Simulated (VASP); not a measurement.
Something may be wrong with this VASP 6.6.1 calculation of LuC2.

The input INCAR:

```
  PREC = Accurate
  ENCUT = 520
  EDIFF = 1E-6
  ISMEAR = 0
  SIGMA = 0.05
  LREAL = False
  LASPH = True
  NELM = 96
  ALGO = Normal
  ISIF = 2
  LWAVE = False
  LCHARG = False
  GGA = B3
  LHFCALC = True
  AEXX = 0.2
  AGGAX = 0.72
  AGGAC = 0.81
  ALDAC = 0.19
  PRECFOCK = Fast
  IVDW = 13
```

Contents of KPOINTS:

```
regular mesh
0
Gamma
  2 2 2
```

POSCAR

```
LuC2
1.0
   -3.3600200000      4.4158200000      4.5948800000
    3.3600200000     -4.4158200000      4.5948800000
    3.3600200000      4.4158200000     -4.5948800000
Lu C
1 2
Cartesian
    0.0000000000      0.0000000000      0.0000000000
    3.3600200000      3.1774915974      0.0000000000
    0.0000000000      1.2383284026      4.5948800000
```

KPOINTS_OPT

```
path GXLTWRX1ZGYSW,L1Y,Y1Z
12
line-mode
reciprocal
 0.0000000000  0.0000000000  0.0000000000  G
-0.3836827546  0.3836827546  0.3836827546  X

-0.3836827546  0.3836827546  0.3836827546  X
-0.3645776785  0.3645776785  0.4027878307  L

-0.3645776785  0.3645776785  0.4027878307  L
 0.0000000000  0.0000000000  0.5000000000  T

 0.0000000000  0.0000000000  0.5000000000  T
 0.2500000000  0.2500000000  0.2500000000  W

 0.2500000000  0.2500000000  0.2500000000  W
 0.0000000000  0.5000000000  0.0000000000  R

 0.0000000000  0.5000000000  0.0000000000  R
 0.3836827546  0.6163172454 -0.3836827546  X1

 0.3836827546  0.6163172454 -0.3836827546  X1
 0.5000000000  0.5000000000 -0.5000000000  Z

 0.5000000000  0.5000000000 -0.5000000000  Z
 0.0000000000  0.0000000000  0.0000000000  G

 0.0000000000  0.0000000000  0.0000000000  G
 0.4808949239 -0.4808949239  0.4808949239  Y

 0.4808949239 -0.4808949239  0.4808949239  Y
 0.5000000000  0.0000000000  0.0000000000  S

 0.5000000000  0.0000000000  0.0000000000  S
 0.2500000000  0.2500000000  0.2500000000  W

 0.3645776785 -0.3645776785  0.5972121693  L1
 0.4808949239 -0.4808949239  0.4808949239  Y

 0.5191050761  0.4808949239 -0.4808949239  Y1
 0.5000000000  0.5000000000 -0.5000000000  Z
```

Potentials or basis: VASP PAW PBE potentials, release 64 (Lu, C).

Command:

```console
$ cat potpaw_PBE.64/Lu/POTCAR potpaw_PBE.64/C/POTCAR > POTCAR
$ mpirun -np 1 vasp_std > vasp.out
```

OUTCAR:

```text
PREC = Accurate
   ENCUT = 520
   EDIFF = 1E-6
   ISMEAR = 0
   LREAL = False
   LASPH = True
   NELM = 96
   ISIF = 2
   GGA = B3
   LHFCALC = True
   AEXX = 0.2
   PRECFOCK = Fast
   IVDW = 13

 ion  position               nearest neighbor table
   1  0.000  0.000  0.000-
   2  0.360  0.500  0.860-
   3  0.640  0.500  0.140-

  LATTYP: Found a body centered orthorhombic cell.
 ALAT       =     6.7200400000
[... 299 lines left out ...]
  DFT-D4 for vdW energy calculation

  Edisp (eV):   -0.49075

  FORCE on cell =-STRESS in cart. coord.  units (eV):
  Direction    XX          YY          ZZ          XY          YZ          ZX
  --------------------------------------------------------------------------------------
  -------------------------------------------------------------------------------------
  Total      -2.42652   -13.73782    -4.07899     0.00000     0.00000     0.00000
  in kB     -14.25631   -80.71251   -23.96491     0.00000     0.00000     0.00000
  external pressure =      -39.64 kB  Pullay stress =        0.00 kB

 VOLUME and BASIS-vectors are now :
 -----------------------------------------------------------------------------
  energy-cutoff  :      520.00
  volume of cell :      272.70
      direct lattice vectors                 reciprocal lattice vectors
    -3.360020000  4.415820000  4.594880000     0.000000000  0.113229253  0.108816770
     3.360020000 -4.415820000  4.594880000     0.148808638  0.000000000  0.108816770
     3.360020000  4.415820000 -4.594880000     0.148808638  0.113229253  0.000000000

 POSITION                                       TOTAL-FORCE (eV/Angst)
 -----------------------------------------------------------------------------------
      0.00000      0.00000      0.00000        -0.000000     -0.000000      0.000000
      3.36002      3.17749      0.00000         0.000000      4.071441     -0.000000
      0.00000      1.23833      4.59488         0.000000     -4.071441     -0.000000
 -----------------------------------------------------------------------------------
    total drift:                                0.000001      0.000048      0.000023

  FREE ENERGIE OF THE ION-ELECTRON SYSTEM (eV)
  ---------------------------------------------------
  free  energy   TOTEN  =        -8.4546921450 eV

  energy  without entropy=       -8.4546921450  energy(sigma->0) =       -8.45469215
```

On the terminal:

```text
POSCAR found type information on POSCAR LuC
 POSCAR found :  2 types and       3 ions
 scaLAPACK will be used
 -----------------------------------------------------------------------------
|                                                                             |
|                                                                             |
|     You enforced a specific xc type in the INCAR file but a different       |
|     I HOPE YOU KNOW WHAT YOU ARE DOING!                                     |
|                                                                             |
 -----------------------------------------------------------------------------

 LDA part: xc-table for (Slater(with rela. corr.)+VWN3), standard interpolation
 POSCAR, INCAR and KPOINTS ok, starting setup
 FFT: planning ... GRIDC
 FFT: planning ... GRID_SOFT
 FFT: planning ... GRID
 WAVECAR not read
 entering main loop
 soft stop encountered!  aborting job ...
 Start KPOINTS_OPT (optional k-point list driver)
k-point batch [1-5\156]
```

Problem. What happened, and what is wrong with the input?

Solution. The run was cut off at its time limit. The input holds a flaw that was put in on purpose: cell typed in bohr.

Timing: the B3LYP+D4 band structure behind this (3 atoms in its input) was stopped at its time limit after 6 min of wall time on one MPI rank of Intel Xeon Platinum 8488C (Sapphire Rapids). The host was shared with other jobs, which can slow a run.
